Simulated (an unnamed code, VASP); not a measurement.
## Cross-check of Cu (Copper) between VASP and the unnamed code

One calculation is typed for both programs; each brings its own data sets. How far apart do they land? The cell is taken from a series of runs on this material, whose earlier steps may have relaxed, scaled, displaced or heated it; both programs get it as it stands.

Method: plane waves, with VASP 6.6.1 beside it; PBEsol, in the unnamed code.

In doubt: a PseudoDojo file used here is known to give poor structures and forces (step 3), which bears on pressures, cells, forces and phonons.

## (1) Starting point

It takes space group Fm-3m (No. 225, cubic). Conventional cell: a = 3.562 Å, b = 3.562 Å, c = 3.562 Å, α = 90.00°, β = 90.00°, γ = 90.00°. Nearest to Cu lie 12 Cu at 2.52 Å.

## (2) VASP: relaxation of cell and atoms, PBEsol

The relaxed volume is the usual yardstick between codes: in a stiff, nearly cubic crystal its relative difference is about their pressure difference at one cell divided by the bulk modulus.

Lines of VASP's logs that name or quote its potential files are left out.

INCAR reads:

```
SYSTEM = Cu
PREC = Accurate
ENCUT = 600
EDIFF = 1E-07
NELM = 120
ISMEAR = 1
SIGMA = 0.2
LREAL = .FALSE.
ALGO = Normal
GGA = PS
NBANDS = 11
LASPH = .TRUE.
LORBIT = 11
LWAVE = .FALSE.
LCHARG = .FALSE.
ISIF = 3
IBRION = 2
NSW = 80
EDIFFG = -0.005
GGA_COMPAT = .FALSE.
NELMIN = 4
```

POSCAR reads:

```
Cu
1.0
    0.0000000000      1.7811620000      1.7811620000
    1.7811620000      0.0000000000      1.7811620000
    1.7811620000      1.7811620000      0.0000000000
Cu
1
Direct
    0.0000000000      0.0000000000      0.0000000000
```

KPOINTS reads:

```
Automatic mesh
0
Gamma
24 24 24
0 0 0
```

Potentials, in the order of the species: Cu (PBE family, release 64).

Command:

```console
> mpirun -np 1 vasp_std
```

Numbers of over 12 decimals in the logs are rounded to 6 here.

Output:

```text
[banner, memory and clock lines left out]
running    1 mpi-ranks, on    1 nodes
 distrk:  each k-point on    1 cores,    1 groups
 distr:  one band on    1 cores,    1 groups

 POSCAR found type information on POSCAR Cu
 POSCAR found :  1 types and       1 ions
|                                                                             |
|               ----> ADVICE to this user running VASP <----                  |
|                                                                             |
|     You enforced a specific xc type in the INCAR file but a different       |
|     [... a line on the potential file left out ...]
|     I HOPE YOU KNOW WHAT YOU ARE DOING!                                     |
|                                                                             |

 LDA part: xc-table for (Slater+PW92), standard interpolation
 POSCAR, INCAR and KPOINTS ok, starting setup
 FFT: planning ... GRIDC
 FFT: planning ... GRID_SOFT
 FFT: planning ... GRID
 WAVECAR not read
 entering main loop
       N       E                     dE             d eps       ncg     rms          rms(c)
DAV:   1     0.437514286552E+02    0.43751E+02   -0.59971E+03  9843   0.190E+03
DAV:   2    -0.414497803389E+01   -0.47896E+02   -0.44728E+02  9284   0.217E+02
DAV:   3    -0.540022730934E+01   -0.12552E+01   -0.12465E+01 10314   0.427E+01
DAV:   4    -0.540861868609E+01   -0.83914E-02   -0.83899E-02 10140   0.309E+00
DAV:   5    -0.540869893090E+01   -0.80245E-04   -0.80244E-04 10341   0.299E-01    0.843E+00
DAV:   6    -0.473766415125E+01    0.67103E+00   -0.17692E+01 10509   0.872E+01    0.412E+00
DAV:   7    -0.432413361443E+01    0.41353E+00   -0.26628E+00 10522   0.336E+01    0.588E-01
DAV:   8    -0.431112380117E+01    0.13010E-01   -0.58508E-03 10334   0.130E+00    0.321E-01
DAV:   9    -0.430925827784E+01    0.18655E-02   -0.10506E-02 10697   0.191E+00    0.232E-02
DAV:  10    -0.430926547833E+01   -0.72005E-05   -0.36760E-05 13002   0.107E-01    0.568E-03
DAV:  11    -0.430926652776E+01   -0.10494E-05   -0.45591E-07 10500   0.111E-02    0.392E-04
DAV:  12    -0.430926652695E+01    0.80991E-09   -0.12475E-08  5616   0.195E-03
   1 F= -.43092665E+01 E0= -.43094114E+01  d E =-.430927E+01
 curvature:   0.00 expect dE= 0.000E+00 dE for cont linesearch  0.000E+00
 trial: gam= 0.00000 g(F)=  0.000E+00 g(S)=  0.697E-03 ort = 0.000E+00 (trialstep = 0.100E+01)
 search vector abs. value=  0.697E-03
 bond charge predicted
       N       E                     dE             d eps       ncg     rms          rms(c)
DAV:   1    -0.433299764967E+01   -0.23731E-01   -0.40723E-01 10631   0.148E+01    0.126E+00
DAV:   2    -0.431688005746E+01    0.16118E-01   -0.31165E-01 10454   0.112E+01    0.487E-01
DAV:   3    -0.431001989525E+01    0.68602E-02   -0.48212E-02 10447   0.454E+00    0.182E-01
DAV:   4    -0.430936228507E+01    0.65761E-03   -0.99266E-04 11822   0.369E-01    0.125E-02
DAV:   5    -0.430936269473E+01   -0.40966E-06   -0.11118E-05 11851   0.590E-02    0.587E-03
DAV:   6    -0.430936291524E+01   -0.22051E-06   -0.11973E-06  8161   0.176E-02    0.268E-04
DAV:   7    -0.430936290099E+01    0.14256E-07   -0.29297E-08  5509   0.234E-03
   2 F= -.43093629E+01 E0= -.43095273E+01  d E =-.963740E-04
 trial-energy change:   -0.000096  1 .order   -0.000102   -0.000697    0.000493
 step:   0.5787(harm=  0.5857)  dis= 0.00000  next Energy=    -4.309467 (dE=-0.201E-03)
 bond charge predicted
       N       E                     dE             d eps       ncg     rms          rms(c)
DAV:   1    -0.431370171127E+01   -0.43388E-02   -0.71908E-02 10634   0.614E+00    0.539E-01
DAV:   2    -0.431090436414E+01    0.27973E-02   -0.58307E-02 10445   0.484E+00    0.215E-01
DAV:   3    -0.430957859197E+01    0.13258E-02   -0.90352E-03 10436   0.196E+00    0.746E-02
DAV:   4    -0.430946611684E+01    0.11248E-03   -0.12938E-04 11237   0.119E-01    0.188E-03
DAV:   5    -0.430946599548E+01    0.12136E-06   -0.97664E-07 11477   0.130E-02    0.252E-03
DAV:   6    -0.430946554682E+01    0.44866E-06   -0.25482E-07  6432   0.843E-03    0.218E-04
DAV:   7    -0.430946557386E+01   -0.27042E-07   -0.40623E-09  4792   0.119E-03
   3 F= -.43094656E+01 E0= -.43096218E+01  d E =-.199047E-03
 curvature:  -0.29 expect dE=-0.658E-07 dE for cont linesearch -0.658E-07
 trial: gam=-0.01763 g(F)=  0.147E-64 g(S)=  0.225E-06 ort = 0.125E-04 (trialstep = 0.916E+00)
 search vector abs. value=  0.173E-09
 reached required accuracy - stopping structural energy minimisation
```

Parts of OUTCAR (step 2):

```text
ion  position               nearest neighbor table
   1  0.000  0.000  0.000-

  LATTYP: Found a face centered cubic cell.
 ALAT       =     3.5623240000

 Subroutine GETGRP returns: Found 48 space group operations
 (whereof 48 operations were pure point group operations)

The static configuration has the point symmetry O_h .

 Found    413 irreducible k-points:

   k-points           NKPTS =    413   k-points in BZ     NKDIM =    413   number of bands    NBANDS=     11

   dimension x,y,z NGX =    20 NGY =   20 NGZ =   20
   dimension x,y,z NGXF=    40 NGYF=   40 NGZF=   40

   ENCUT  =  600.0 eV  44.10 Ry    6.64 a.u.   5.03  5.03  5.03*2*pi/ulx,y,z

   NELECT =      11.0000    total number of electrons

 k-points in reciprocal lattice and weights: Automatic mesh
   0.00000000  0.00000000  0.00000000       0.000
   0.04166667  0.00000000  0.00000000       0.001
   0.08333333  0.00000000  0.00000000       0.001
   0.12500000  0.00000000  0.00000000       0.001
   0.16666667  0.00000000  0.00000000       0.001
   0.20833333  0.00000000  0.00000000       0.001
   0.25000000  0.00000000  0.00000000       0.001
   0.29166667  0.00000000  0.00000000       0.001
   0.33333333  0.00000000  0.00000000       0.001
[...]
-0.29166667  0.50000000  0.20833333       0.001
  -0.25000000  0.50000000  0.25000000       0.000

 average (electrostatic) potential at core
       1 -63.1826

 E-fermi :   7.8868

 k-point     1 :       0.0000    0.0000    0.0000
  band No.  band energies     occupation
    ...
      2       4.7379      2.00000
      3       4.7379      2.00000
      4       4.7379      2.00000
      5       5.6208      2.00000
      6       5.6208      2.00000
      7      30.7702      0.00000
      8      33.6834      0.00000
      9      33.6834      0.00000
     10      33.6834      0.00000
     11      36.1970      0.00000

 k-point     2 :       0.0417    0.0000    0.0000
  band No.  band energies     occupation
    ...
      2       4.7232      2.00000
      3       4.7508      2.00000
      4       4.7508      2.00000
      5       5.6154      2.00000
      6       5.6154      2.00000
      7      30.4762      0.00000
      8      32.6434      0.00000
      9      33.4581      0.00000
     10      33.4581      0.00000
     11      36.5125      0.00000

 k-point     3 :       0.0833    0.0000    0.0000
  band No.  band energies     occupation
    ...
      2       4.6815      2.00000
      3       4.7870      2.00000
      4       4.7870      2.00000
      5       5.6021      2.00000
      6       5.6021      2.00000
      7      29.1402      0.00000
      8      31.7683      0.00000
      9      32.9816      0.00000
     10      32.9816      0.00000
     11      37.2444      0.00000

  Total        0.0012465      0.0012465      0.0012465      0.0000000     -0.0000000      0.0000000
  in kB        0.1756837      0.1756837      0.1756837      0.0000000     -0.0000000      0.0000000
  external PRESSURE =       0.1756837 kB  Pullay stress =       0.0000000 kB

  energy-cutoff  :      600.00
  volume of cell :       11.37
      direct lattice vectors                 reciprocal lattice vectors
    -0.000000000  1.784614117  1.784614117    -0.280172613  0.280172613  0.280172613
     1.784614117 -0.000000000  1.784614117     0.280172613 -0.280172613  0.280172613
     1.784614117  1.784614117  0.000000000     0.280172613  0.280172613 -0.280172613

 POSITION                                       TOTAL-FORCE (eV/Angst)
 -----------------------------------------------------------------------------------
      0.00000      0.00000      0.00000        -0.000000      0.000000      0.000000
 -----------------------------------------------------------------------------------
    total drift:                                0.000000      0.000000      0.000000

  FREE ENERGIE OF THE ION-ELECTRON SYSTEM (eV)
  ---------------------------------------------------
  free  energy   TOTEN  =        -4.3094655739 eV

  energy  without entropy=       -4.3099341600  energy(sigma->0) =       -4.30962177

 reached required accuracy - stopping structural energy minimisation

 total charge
# of ion       s       p       d       tot
------------------------------------------
    1        0.464   0.414   9.171  10.049

[... 3 further parts left out ...]
```

CONTCAR:

```
Cu
   1.00000000000000
    -0.0000000000000000    1.7846141174753627    1.7846141174753627
     1.7846141174753627   -0.0000000000000000    1.7846141174753627
     1.7846141174753627    1.7846141174753627    0.0000000000000000
  Cu
     1
Direct
     0.0000000000000000    0.0000000000000000    0.0000000000000000
```

The run keeps the 48 symmetry operations of its start, so it cannot find a distortion of lower symmetry.

## (3) the unnamed code: relaxation of cell and atoms, PBEsol

Unnamed-code runs on norm-conserving files, of PseudoDojo where its log says so.

The same cell, functional, mesh and smearing now go to the unnamed code, which takes its cutoff from its data sets.

input.yaml reads:

```yaml
crystal:
  lattice:
    - [0.0, 1.7811624892, 1.7811624892]
    - [1.7811624892, 0.0, 1.7811624892]
    - [1.7811624892, 1.7811624892, 0.0]
  atoms:
    - { symbol: Cu, position: [0.0, 0.0, 0.0] }
kpoints:
  mp_grid: { grid: [24, 24, 24] }
hamiltonian:
  xc: pbesol
  pseudopotentials: { kind: nc, accuracy: standard }
scf:
  occupations: { method: methfessel_paxton, width: 0.2 }
output:
  forces: true
  stress: true
  eigenvalues: true
relax:
  adjacent_minimum: "off"
  f_tol: 0.001
  max_steps: 60
  cell: { stress_tol: 0.01 }
```

Command:

```console
> dft run input.yaml --threads 4 --pin off --max-ram 7168MiB --backend cpu --events-out ev --progress --plain --runs-dir out
```

Output:

```text
Engine: dft, aarch64-unknown-linux-gnu
Pseudopotentials: kind: nc
Pseudopotential: Cu, nc, valence charge 19, recommended cutoff 1251.723767 eV (normal), Cu.nc.paw (PseudoDojo's, or run here from an input of PseudoDojo's; its table is named by hamiltonian.pseudopotentials.accuracy)
Functional definition: PBEsol
  exchange = pbesol_x
  correlation = pbesol_c
Crystal: 1 atoms, lattice volume = 11.302 Å³
Basis set: ecut = 1251.723767 eV, 1139 PW (Γ), exchange–correlation on 60×60×60 points (8 copies of the dense FFT grid, shifted against one another)
Bands: 14, of which v1, the nominal top of the filled ones, is band 10 counted from 1 (9 counted from 0)
Symmetry: 48 space group operations
Space group: Fm-3m (ITA 225), of the structure as read, at distance tolerance 2.2e-5 Å
k-points: 413 of 13824
Non-local potential: Cu, projectors of the file, l = 0: 2, l = 1: 2, l = 2: 2
Initial density: superposition of atomic densities (chi_scale 0.1, normalization cell)
Initial wavefunctions: pseudopotential atomic-orbital guess
Functional: x = pbesol(κ = 0.804, μ = 0.123457), c = pbesol(β = 0.046)
SCF iter   1: F=—  HF=-5156.351035 eV  |F-HF|=—  |Δ(HF+E_count)|=         —  Δρ=2.27e-1  dr2=3.87e0  ethr=3.10e-3  ⟨swp⟩=4.8  Hψ=29758  notcnv=0
preconditioner: auto → none  [metal: Δε(μ)=0.001 eV  Ē_g=16.388 eV  σ=0.200 eV  W_gap=0.00  n_scr=0 (ndim 8)  ℏωp=36.6 eV  f_vac=0.000  D(μ)=0.46/eV (n_scr^D=0)]
SCF iter   2: F=—  HF=-5155.973387 eV  |F-HF|=—  |Δ(HF+E_count)|=   3.78e-1  S|Δr|=    0.00e0  Δρ=1.91e-1  dr2=2.00e0  ethr=3.10e-3  ⟨swp⟩=3.0  Hψ=16765  notcnv=0  defer=111
SCF iter   3: F=—  HF=-5155.432489 eV  |F-HF|=—  |Δ(HF+E_count)|=   5.41e-1  S|Δr|=    0.00e0  Δρ=2.54e-2  dr2=1.63e-2  ethr=3.10e-3  ⟨swp⟩=3.0  Hψ=14473  notcnv=0  defer=141
SCF iter   4: F=—  HF=-5155.427220 eV  |F-HF|=—  |Δ(HF+E_count)|=   5.27e-3  S|Δr|=    0.00e0  Δρ=5.02e-3  dr2=2.28e-3  ethr=8.56e-5  ⟨swp⟩=2.4  Hψ=10944  notcnv=0  defer=140
SCF iter   5: F=—  HF=-5155.426712 eV  |F-HF|=—  |Δ(HF+E_count)|=   5.08e-4  S|Δr|=    0.00e0  Δρ=7.79e-4  dr2=3.20e-5  ethr=1.20e-5  ⟨swp⟩=2.5  Hψ=7780  notcnv=0  defer=140
SCF iter   6: F=—  HF=-5155.426705 eV  |F-HF|=—  |Δ(HF+E_count)|=   6.33e-6  S|Δr|=    0.00e0  Δρ=6.63e-5  dr2=2.69e-7  ethr=1.69e-7  ⟨swp⟩=2.0  Hψ=7386  notcnv=0  defer=140
SCF iter   7: F=-5155.426705 eV  HF=-5155.426705 eV  |F-HF|=1.16e-10  |Δ(HF+E_count)|=   6.73e-8  S|Δr|=    0.00e0  Δρ=2.41e-6  dr2=1.80e-10  ethr=5.26e-10  ⟨swp⟩=6.7  Hψ=25500  notcnv=0
SCF 1 converged in 7 iterations: F = -5155.426705 eV  dr2 = 1.80e-10
relax step   1: F+E_penalty+E_count = -5155.42670511 eV  Δ(F+E_penalty+E_count) = +0.000e0 eV  max|allowed force component| = 0.000e0 eV/Å  Δτ_max = 0.0000 Å  P = -0.053 GPa  Ω = 11.302 Å³  (7 SCF iters, dr2 threshold 1.00e-7 eV, accepted)
[...]
relax step   2: F+E_penalty+E_count = -5155.42670602 eV  Δ(F+E_penalty+E_count) = -9.096e-7 eV  max|allowed force component| = 0.000e0 eV/Å  Δτ_max = 0.0000 Å  P = -0.027 GPa  Ω = 11.300 Å³  energy of the carried Pulay correction = +4.838e-7 eV  (3 SCF iters, dr2 threshold 6.99e-9 eV, accepted)
[...]
relax step   3: F+E_penalty+E_count = -5155.42670666 eV  Δ(F+E_penalty+E_count) = -6.372e-7 eV  max|allowed force component| = 0.000e0 eV/Å  Δτ_max = 0.0000 Å  P = +0.000 GPa  Ω = 11.298 Å³  energy of the carried Pulay correction = +9.767e-7 eV  (4 SCF iters, dr2 threshold 1.78e-9 eV, accepted)
[...]
relax step   4: F+E_penalty+E_count = -5155.42670553 eV  Δ(F+E_penalty+E_count) = +1.128e-6 eV  max|allowed force component| = 0.000e0 eV/Å  Δτ_max = 0.0000 Å  P = -0.000 GPa  Ω = 11.298 Å³  stress off target by 4.46e-4 GPa  SCF on the basis re-selected at this cell (its energy is not comparable with the rows above)  (5 SCF iters)
basis re-selected at this cell: Δ(F+E_penalty+E_count) = +1.128e-6 eV, ΔP = -0.001 GPa vs the last step (what re-selecting the basis moved, of the pressure what is left beyond the Pulay correction that the steps carried, after the strain that the cell walked since its last selection, with what the two solves' SCF thresholds leave and, on support functions, any second-order correction that the steps lacked; it is no measure of the basis error at this ecutwfc). This SCF's stress stands 4.46e-4 GPa from its target on what of the cell is left free (relax.cell.stress_tol is 1.00e-2 GPa) and its largest allowed force component is 0.00e0 eV/Å (relax.f_tol is 1.00e-3 eV/Å): [rest of the remark cut]
SCF converged after 5 iterations
Stability not checked: this state was not tested for a lower state beside it, because cold or Methfessel-Paxton smearing, or corrected tetrahedra, fill the levels in a way that the test cannot read (fill_not_monotonic; see scf.lower_state_search)
Free energy (F): -5155.426706 eV
Harris-Foulkes:  -5155.426706 eV  (|F-HF|=1.82e-12)
Internal energy: -5155.426975 eV  (E = F + TS)
E sigma→0 (E₀):  -5155.426773 eV
Entropy (-TS):   0.000269 eV (0.269 meV/atom)
Fermi energy:    18.224482 eV
--- Per-component energies (eV) ---
  E_band       = -332.737925
  E_kinetic    = 2365.298495
  E_local      = -4138.376450  (includes V_loc(G=0)·N_el)
  E_nonlocal   = -908.934276
  E_hartree    = 1501.129205
  E_xc         = -629.004340
  E_vxc        = -652.984110  (∫ρ·V_xc dr)
  E_ewald      = -3345.539609
  E_smearing   = 0.000269  (= −TS)
  E_closure    = -0.000000  (closes the sum)
  Σ components = -5155.426706   (vs F -5155.426706, Δ=0.00e0)
--- Forces (eV/Å), atoms counted from 1 ---
  atom   1  Cu    -0.00000000    -0.00000000     0.00000000
  max |Σ_I F_I| component: 1.31e-31 eV/Å
--- Stress (GPa, compression-positive) ---
       -0.000446      -0.000000       0.000000
       -0.000000      -0.000446      -0.000000
        0.000000       0.000000      -0.000446
  P = ⅓ Tr σ = -0.0004 GPa (-0.004 kbar)
--- Band table (eV; the first three rows and the last of 413) ---
  k-point 0: bands = [... 6 lower, 15.0974, 15.0974, 16.0172, 16.0172, 41.1601, 44.0611, 44.0611, 44.0611]
  k-point 1: bands = [... 6 lower, 15.1108, 15.1108, 16.0116, 16.0116, 40.8603, 43.0113, 43.8290, 43.8290]
  k-point 2: bands = [... 6 lower, 15.1480, 15.1480, 15.9977, 15.9977, 39.5045, 42.1465, 43.3433, 43.3433]
  k-point 412: bands = [... 6 lower, 14.5178, 15.9628, 16.7844, 24.5065, 24.5065, 26.7150, 27.2879, 47.0420]
--- Relaxed structure (3 steps of the walk, 3 accepted, 1 SCFs on fresh bases) ---
  F+E_penalty+E_count = -5155.42670553 eV   max|allowed force component| = 0.000e0 eV/Å   (the final SCF, on the basis selected at the relaxed cell)
  cell:  # Å, volume = 11.2981 Å³
    - [0, 1.780980, 1.780980]
    - [1.780980, 0, 1.780980]
    - [1.780980, 1.780980, 0]
  atoms:
    - { symbol: Cu, position: [0.0, 0.0, 0.0] }
```

Wall time 14 s (4 threads of Arm Neoverse V1, shared host); peak memory 0.51 GiB.

## (4) Comparison

Known differences besides the potentials themselves: the data sets hold 19 valence electrons in the unnamed code (on norm-conserving files, of PseudoDojo where its log says so) and 11 in VASP; the cutoff is 1251.72 eV in the unnamed code and 600 eV in VASP; the unnamed code adds a Pulay correction to the stress that steers its cell, VASP none. Total energies have different zeros and are not compared.

Both answers:

```
                                         quantity  unnamed  VASP  difference
                                      volume (Å³)   11.30  11.37     -0.61 %
edge a after relaxation, in the typed setting (Å)   2.519  2.524     -0.20 %
```

## (5) Summary of results

```json
{
  "difference in volume (relaxation of cell and atoms, PBEsol)": "-0.61 %"
}
```

The difference in volume is -0.61 % (relaxation of cell and atoms, PBEsol), within the 1.2 % picked in this series as the mark of a large difference, as far as the stopping tolerances let one tell. The data sets hold unlike numbers of valence electrons (19 in the unnamed code and 11 in VASP), so part of the differences may come from the potentials. Such differences can come from data sets, numerical settings and the points named under the comparisons, not from the functional's error against experiment.

[Lines on the potential files, build, host, timing and source positions are cut from VASP's logs without a mark.]

[Logs are printed without paths, hosts, clocks, repeated set-up lines and the standing remarks that a program may print on its own settings, such as how far it seeks lower states.]

[Hosts, paths, dates, database ids (printed as entryN), source tags and the programs' standing remarks are cut or masked in the printed files.]

[VASP runs that did not converge can be left out without a line of their own.]
